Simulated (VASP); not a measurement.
# TaRu (P4/mmm) in VASP: single point with r2SCAN

Aim: the single point of TaRu with r2SCAN.

Program: VASP 6.6.1. These are calculated values, not measurements. Logs are shortened: lines on timing, memory, paths and dates and some standing lists are left out, and cuts for length are marked.

### Step 1. The cell of the first run

Symmetry: P4/mmm, No. 123, tetragonal system. Conventional cell: a = 3.155 Å, b = 3.155 Å, c = 3.206 Å, α = 90.00°, β = 90.00°, γ = 90.00°. Ru (site symmetry 4/mmm) has 8 Ta at 2.75 Å and 6 Ru at 3.15 to 3.21 Å within 3.6 Å. Within 3.6 Å of Ta (site symmetry 4/mmm) lie 8 Ru at 2.75 Å and 6 Ta at 3.15 to 3.21 Å.

### Step 2. Single point, r2SCAN

File POSCAR:

```
TaRu
1.0
    3.1550000000      0.0000000000      0.0000000000
    0.0000000000      3.1550000000      0.0000000000
    0.0000000000      0.0000000000      3.2060000000
Ru Ta
1 1
Direct
    0.0000000000      0.0000000000      0.0000000000
    0.5000000000      0.5000000000      0.5000000000
```

File INCAR.step1:

```
PREC     = Accurate       # precision mode
ENCUT    = 520            # plane-wave cutoff, eV
ISMEAR   = 0              # smearing method
SIGMA    = 0.1            # smearing width, eV
LREAL    = False          # projectors in reciprocal space
LASPH    = True           # aspherical terms in the spheres
NELM     = 100            # most SCF steps
NBANDS   = 20             # bands
GGA      = PE             # functional
ALGO     = Normal         # electronic algorithm
EDIFF    = 1E-4           # SCF threshold, eV
LWAVE    = True           # write WAVECAR
LCHARG   = False          # write CHGCAR
```

File INCAR.step2:

```
PREC     = Accurate       # precision mode
ENCUT    = 520            # plane-wave cutoff, eV
EDIFF    = 1E-6           # SCF threshold, eV
ISMEAR   = 0              # smearing method
SIGMA    = 0.1            # smearing width, eV
LREAL    = False          # projectors in reciprocal space
LASPH    = True           # aspherical terms in the spheres
NELM     = 100            # most SCF steps
ALGO     = Normal         # electronic algorithm
ISIF     = 2              # what is computed and relaxed
LWAVE    = False          # write WAVECAR
LCHARG   = False          # write CHGCAR
METAGGA  = R2SCAN         # meta-GGA
LMIXTAU  = True         
NBANDS   = 20             # bands
ISTART   = 1
```

File KPOINTS:

```
regular mesh
0
Gamma
  8 8 8
```

Potentials or basis: VASP PAW PBE potentials, release 64 (Ru_pv, Ta_pv).

Launch:

```bash
$ cat potpaw_PBE.64/Ru_pv/POTCAR potpaw_PBE.64/Ta_pv/POTCAR > POTCAR
$ cp INCAR.step1 INCAR
$ mpirun -np 1 vasp_std > vasp.out
$ cp INCAR.step2 INCAR
$ mpirun -np 1 vasp_std > vasp.out
```

OUTCAR:

```text
PREC = Accurate
   ENCUT = 520
   EDIFF = 1E-6
   ISMEAR = 0
   LREAL = False
   LASPH = True
   NELM = 100
   ISIF = 2
   METAGGA = R2SCAN
   ISTART = 1

 ion  position               nearest neighbor table
   1  0.000  0.000  0.000-   2 2.75   2 2.75   2 2.75   2 2.75   2 2.75   2 2.75   2 2.75   2 2.75

   2  0.500  0.500  0.500-   1 2.75   1 2.75   1 2.75   1 2.75   1 2.75   1 2.75   1 2.75   1 2.75

  LATTYP: Found a simple tetragonal cell.
 ALAT       =     3.1550000000
 C/A-ratio  =     1.0161648177

  Lattice vectors:

 A1 = (   3.1550000000,   0.0000000000,   0.0000000000)
 A2 = (   0.0000000000,   3.1550000000,   0.0000000000)
 A3 = (   0.0000000000,   0.0000000000,   3.2060000000)

Analysis of symmetry for initial positions (statically):
=====================================================================
 Subroutine PRICEL returns:
 Original cell was already a primitive cell.

 Routine SETGRP: Setting up the symmetry group for a
 simple tetragonal supercell.

 Subroutine GETGRP returns: Found 16 space group operations
 (whereof 16 operations were pure point group operations)
 out of a pool of 16 trial point group operations.

The static configuration has the point symmetry D_4h.

Analysis of symmetry for dynamics (positions and initial velocities):
=====================================================================
 Subroutine PRICEL returns:
 Original cell was already a primitive cell.

 Routine SETGRP: Setting up the symmetry group for a
 simple tetragonal supercell.

 Subroutine GETGRP returns: Found 16 space group operations
 (whereof 16 operations were pure point group operations)
 out of a pool of 16 trial point group operations.

The dynamic configuration has the point symmetry D_4h.

 Subroutine INISYM returns: Found 16 space group operations
 (whereof 16 operations are pure point group operations),
 and found     1 'primitive' translations

----------------------------------------------------------------------------------------

                                     Primitive cell

  volume of cell :      31.9126

  direct lattice vectors                    reciprocal lattice vectors
     3.155000000  0.000000000  0.000000000     0.316957211  0.000000000  0.000000000
     0.000000000  3.155000000  0.000000000     0.000000000  0.316957211  0.000000000
     0.000000000  0.000000000  3.206000000     0.000000000  0.000000000  0.311915159

  length of vectors
     3.155000000  3.155000000  3.206000000     0.316957211  0.316957211  0.311915159

  position of ions in fractional coordinates (direct lattice)
     0.000000000  0.000000000  0.000000000
     0.500000000  0.500000000  0.500000000

  ion indices of the primitive-cell ions
   primitive index   ion index
                 1           1
                 2           2

----------------------------------------------------------------------------------------

 KPOINTS: regular mesh

Automatic generation of k-mesh.
 Grid dimensions read from file:
 generate k-points for:    8    8    8

 Generating k-lattice:

  Cartesian coordinates                     Fractional coordinates (reciprocal lattice)
     0.039619651  0.000000000  0.000000000     0.125000000  0.000000000  0.000000000
     0.000000000  0.039619651  0.000000000     0.000000000  0.125000000  0.000000000
     0.000000000  0.000000000  0.038989395     0.000000000  0.000000000  0.125000000

  Length of vectors
     0.039619651  0.039619651  0.038989395

  Shift w.r.t. Gamma in fractional coordinates (k-lattice)
     0.000000000  0.000000000  0.000000000

 Subroutine IBZKPT returns following result:
 ===========================================

 Found     75 irreducible k-points:

 Following reciprocal coordinates:
            Coordinates               Weight
  0.000000  0.000000  0.000000      1.000000
  0.125000  0.000000  0.000000      4.000000
  0.250000  0.000000  0.000000      4.000000
  0.375000  0.000000  0.000000      4.000000
  0.500000  0.000000  0.000000      2.000000
  0.125000  0.125000  0.000000      4.000000
[... 16 lines left out ...]
  0.375000  0.125000  0.125000     16.000000
  0.500000  0.125000  0.125000      8.000000
 [... further k-points ...]
   k-points           NKPTS =     75   k-points in BZ     NKDIM =     75   number of bands    NBANDS=     20
   number of dos      NEDOS =    301   number of ions     NIONS =      2
   total plane-waves  NPLWV =  13824
   dimension x,y,z NGX =    24 NGY =   24 NGZ =   24
   dimension x,y,z NGXF=    48 NGYF=   48 NGZF=   48
   ions per type =               1   1
   NGX,Y,Z   is equivalent  to a cutoff of  12.65, 12.65, 12.45 a.u.
   NGXF,Y,Z  is equivalent  to a cutoff of  25.29, 25.29, 24.89 a.u.
 SYSTEM =  unknown system
   PREC   = accura    normal or accurate (medium, high low for compatibility)
   ISTART =      1    job   : 0-new  1-cont  2-samecut
   ICHARG =      0    charge: 1-file 2-atom 10-const
   ISPIN  =      1    spin polarized calculation?
   LNONCOLLINEAR =      F non collinear calculations
   LSORBIT =      F    spin-orbit coupling
   LASPH  =      T    aspherical Exc in radial PAW
   ENCUT  =  520.0 eV  38.22 Ry    6.18 a.u.   5.87  5.87  5.96*2*pi/ulx,y,z
   NELM   =    100;   NELMIN=  2; NELMDL=  0     # of ELM steps
   EDIFF  = 0.1E-05   stopping-criterion for ELM
   LREAL  =      F    real-space projection
   EDIFFG = 0.1E-04   stopping-criterion for IOM
   NSW    =      0    number of steps for IOM
   IBRION =     -1    ionic relax: 0-MD 1-quasi-New 2-CG
   NFREE  =      0    steps in history (QN), initial steepest desc. (CG)
   ISIF   =      2    stress and relaxation
   ISYM   =      2    0-nonsym 1-usesym 2-fastsym
   POTIM  = 0.5000    time-step for ionic-motion
   TEBEG  =    0.0;   TEEND  =   0.0 temperature during run
   PSTRESS=    0.0 pullay stress
   NELECT =      25.0000    total number of electrons
   NUPDOWN=      -1.0000    fix difference up-down
   EMIN   =  10.00;   EMAX   =-10.00  energy-range for DOS
   EFERMI =   0.00;   METHOD = LEGACY
   ISMEAR =     0;   SIGMA  =   0.10  broadening in eV -4-tet -1-fermi 0-gaus
   EFERMI_NEDOS =   21; number of points for ismear=-14 and -15
   IALGO  =     38    algorithm
   IMIX   =      4    mixing-type and parameters
     AMIX     =   0.40;   BMIX     =  1.00
     AMIX_MAG =   1.60;   BMIX_MAG =  1.00
  volume/ion in A,a.u.               =      15.96       107.68
  Fermi-wavevector in a.u.,A,eV,Ry     =   1.509156  2.851891 30.987967  2.277551
  Thomas-Fermi vector in A             =   2.619515
   LORBIT       =      0    0 simple, 1 ext, 2 COOP (PROOUT), +10 PAW based schemes
   METAGGA = R2SCAN    functional components
   LHFCALC =     F    Hartree Fock is set to
   AEXX    =    0.0000 exact exchange contribution
   IVDW    =     0    specifies the selected vdW correction
   LEPSILON=     F    determine dielectric tensor
   LRPA    =     F    only Hartree local field effects (RPA)
 non-spin polarized calculation
 Gauss-broadening in eV      SIGMA  =   0.10
  energy-cutoff  :      520.00
  volume of cell :       31.91
 maximum number of plane-waves:       880
 NGX is ok and might be reduce to    24
   NGX = 11   NGY = 11   NGZ = 11

 number of electron      24.9999992 magnetization

 Free energy of the ion-electron system (eV)
  ---------------------------------------------------
  ext. energy  EPLUGINS =         0.00000000
  ---------------------------------------------------
  free energy    TOTEN  =       -74.63711893 eV

  energy without entropy =      -74.62316496  energy(sigma->0) =      -74.63014194

 E-fermi :   9.4790     XC(G=0): -14.4274

 val. band max:        9.4759974247   @ k =   0.5000   0.2500   0.0000
 cond. band min:       9.4793658691   @ k =   0.2500   0.2500   0.5000
 fundamental gap:      0.0033684445
 Fermi energy:         9.4790458033

 k-point     1 :       0.0000    0.0000    0.0000
  band No.  band energies     occupation
      1     -35.2062      2.00000
      2     -35.2062      2.00000
      3     -35.1914      2.00000
      4     -26.9300      2.00000
      5     -26.9094      2.00000
      6     -26.9094      2.00000
[... 12 lines left out ...]
     19      17.9550      0.00000
     20      17.9550      0.00000

 k-point     2 :       0.1250    0.0000    0.0000
  band No.  band energies     occupation
      1     -35.2231      2.00000
      2     -35.2031      2.00000
      3     -35.1881      2.00000
      4     -26.9653      2.00000
      5     -26.9301      2.00000
      6     -26.9092      2.00000
[... 12 lines left out ...]
     19      17.8515      0.00000
     20      18.9664      0.00000

 k-point     3 :       0.2500    0.0000    0.0000
  band No.  band energies     occupation
      1     -35.2635      2.00000
      2     -35.1956      2.00000
      3     -35.1801      2.00000
      4     -27.0980      2.00000
      5     -26.9305      2.00000
      6     -26.9088      2.00000
[... 12 lines left out ...]
     19      17.8514      0.00000
     20      19.4594      0.00000

 k-point     4 :       0.3750    0.0000    0.0000
  band No.  band energies     occupation
      1     -35.3036      2.00000
      2     -35.1881      2.00000
      3     -35.1721      2.00000
      4     -27.2280      2.00000
      5     -26.9309      2.00000
      6     -26.9084      2.00000
[... 12 lines left out ...]
     19      17.8513      0.00000
     20      19.4594      0.00000

 k-point     5 :       0.5000    0.0000    0.0000
  band No.  band energies     occupation
      1     -35.3202      2.00000
      2     -35.1849      2.00000
      3     -35.1688      2.00000
      4     -27.2810      2.00000
      5     -26.9310      2.00000
      6     -26.9082      2.00000
[... 12 lines left out ...]
     19      17.8513      0.00000
     20      19.4593      0.00000

 k-point     6 :       0.1250    0.1250    0.0000
  band No.  band energies     occupation
      1     -35.2246      2.00000
      2     -35.2168      2.00000
      3     -35.1850      2.00000
      4     -26.9744      2.00000
      5     -26.9516      2.00000
      6     -26.9295      2.00000
[... 12 lines left out ...]
     19      17.8507      0.00000
     20      18.6565      0.00000

 k-point     7 :       0.2500    0.1250    0.0000
  band No.  band energies     occupation
      1     -35.2634      2.00000
      2     -35.2143      2.00000
      3     -35.1775      2.00000
      4     -27.0927      2.00000
      5     -26.9557      2.00000
      6     -26.9279      2.00000
[... 12 lines left out ...]
     19      17.8513      0.00000
     20      19.4559      0.00000
[... 277 lines left out ...]
 k-point    20 :       0.5000    0.0000    0.1250
  band No.  band energies     occupation
      1     -35.3224      2.00000
      2     -35.1880      2.00000
      3     -35.1834      2.00000
      4     -27.2676      2.00000
      5     -26.9652      2.00000
      6     -26.9038      2.00000
[... 12 lines left out ...]
     19      17.8513      0.00000
     20      19.4580      0.00000

 k-point    21 :       0.1250    0.1250    0.1250
  band No.  band energies     occupation
      1     -35.2215      2.00000
      2     -35.2168      2.00000
      3     -35.1990      2.00000
      4     -26.9848      2.00000
      5     -26.9595      2.00000
      6     -26.9526      2.00000
[... 12 lines left out ...]
     19      18.7393      0.00000
     20      19.0113      0.00000

 k-point    22 :       0.2500    0.1250    0.1250
  band No.  band energies     occupation
      1     -35.2627      2.00000
      2     -35.2126      2.00000
      3     -35.1938      2.00000
      4     -27.0877      2.00000
      5     -26.9677      2.00000
      6     -26.9540      2.00000
[... 12 lines left out ...]
     19      17.8514      0.00000
     20      19.4523      0.00000

 k-point    23 :       0.3750    0.1250    0.1250
  band No.  band energies     occupation
      1     -35.3054      2.00000
      2     -35.2072      2.00000
      3     -35.1878      2.00000
      4     -27.2072      2.00000
      5     -26.9646      2.00000
      6     -26.9476      2.00000
[... 12 lines left out ...]
     19      17.8512      0.00000
     20      19.4565      0.00000

 k-point    24 :       0.5000    0.1250    0.1250
  band No.  band energies     occupation
      1     -35.3231      2.00000
      2     -35.2051      2.00000
      3     -35.1851      2.00000
      4     -27.2562      2.00000
      5     -26.9643      2.00000
      6     -26.9438      2.00000
[... 12 lines left out ...]
     19      17.8512      0.00000
     20      19.4568      0.00000

 [... further k-points ...]

------------------------ aborting loop because EDIFF is reached ----------------------------------------

  FORCE on cell =-STRESS in cart. coord.  units (eV):
  Direction    XX          YY          ZZ          XY          YZ          ZX
  --------------------------------------------------------------------------------------
  -------------------------------------------------------------------------------------
  Total       -0.9575620     -0.9575620      0.1229308      0.0000000      0.0000000      0.0000000
  in kB      -48.0745527    -48.0745527      6.1717581      0.0000000      0.0000000      0.0000000
  external PRESSURE =     -29.9924491 kB  Pullay stress =       0.0000000 kB

 VOLUME and BASIS-vectors are now :
 -----------------------------------------------------------------------------
  energy-cutoff  :      520.00
  volume of cell :       31.91
      direct lattice vectors                 reciprocal lattice vectors
     3.155000000  0.000000000  0.000000000     0.316957211  0.000000000  0.000000000
     0.000000000  3.155000000  0.000000000     0.000000000  0.316957211  0.000000000
     0.000000000  0.000000000  3.206000000     0.000000000  0.000000000  0.311915159

 POSITION                                       TOTAL-FORCE (eV/Angst)
 -----------------------------------------------------------------------------------
      0.00000      0.00000      0.00000         0.000000      0.000000      0.000000
      1.57750      1.57750      1.60300         0.000000      0.000000      0.000000
 -----------------------------------------------------------------------------------
    total drift:                                0.000000      0.000000     -0.000000

  FREE ENERGIE OF THE ION-ELECTRON SYSTEM (eV)
  ---------------------------------------------------
  free  energy   TOTEN  =       -74.6371189261 eV

  energy  without entropy=      -74.6231649572  energy(sigma->0) =      -74.63014194
```

Run time: 2.1 min. Hardware: 1 thread of Intel Xeon 8259CL, shared host; peak memory 0.18 GiB.

What came out:

```yaml
Free_energy: -74.6371 eV
Pressure: -3.0 GPa
Band_gap_on_the_k_mesh: zero (an odd number of electrons rules out a gap without spin polarisation)
```

Caveat: the PAW data sets were made with another functional, which shifts forces and pressure a little; spin-orbit coupling is left out, which moves the levels of the heavy elements.
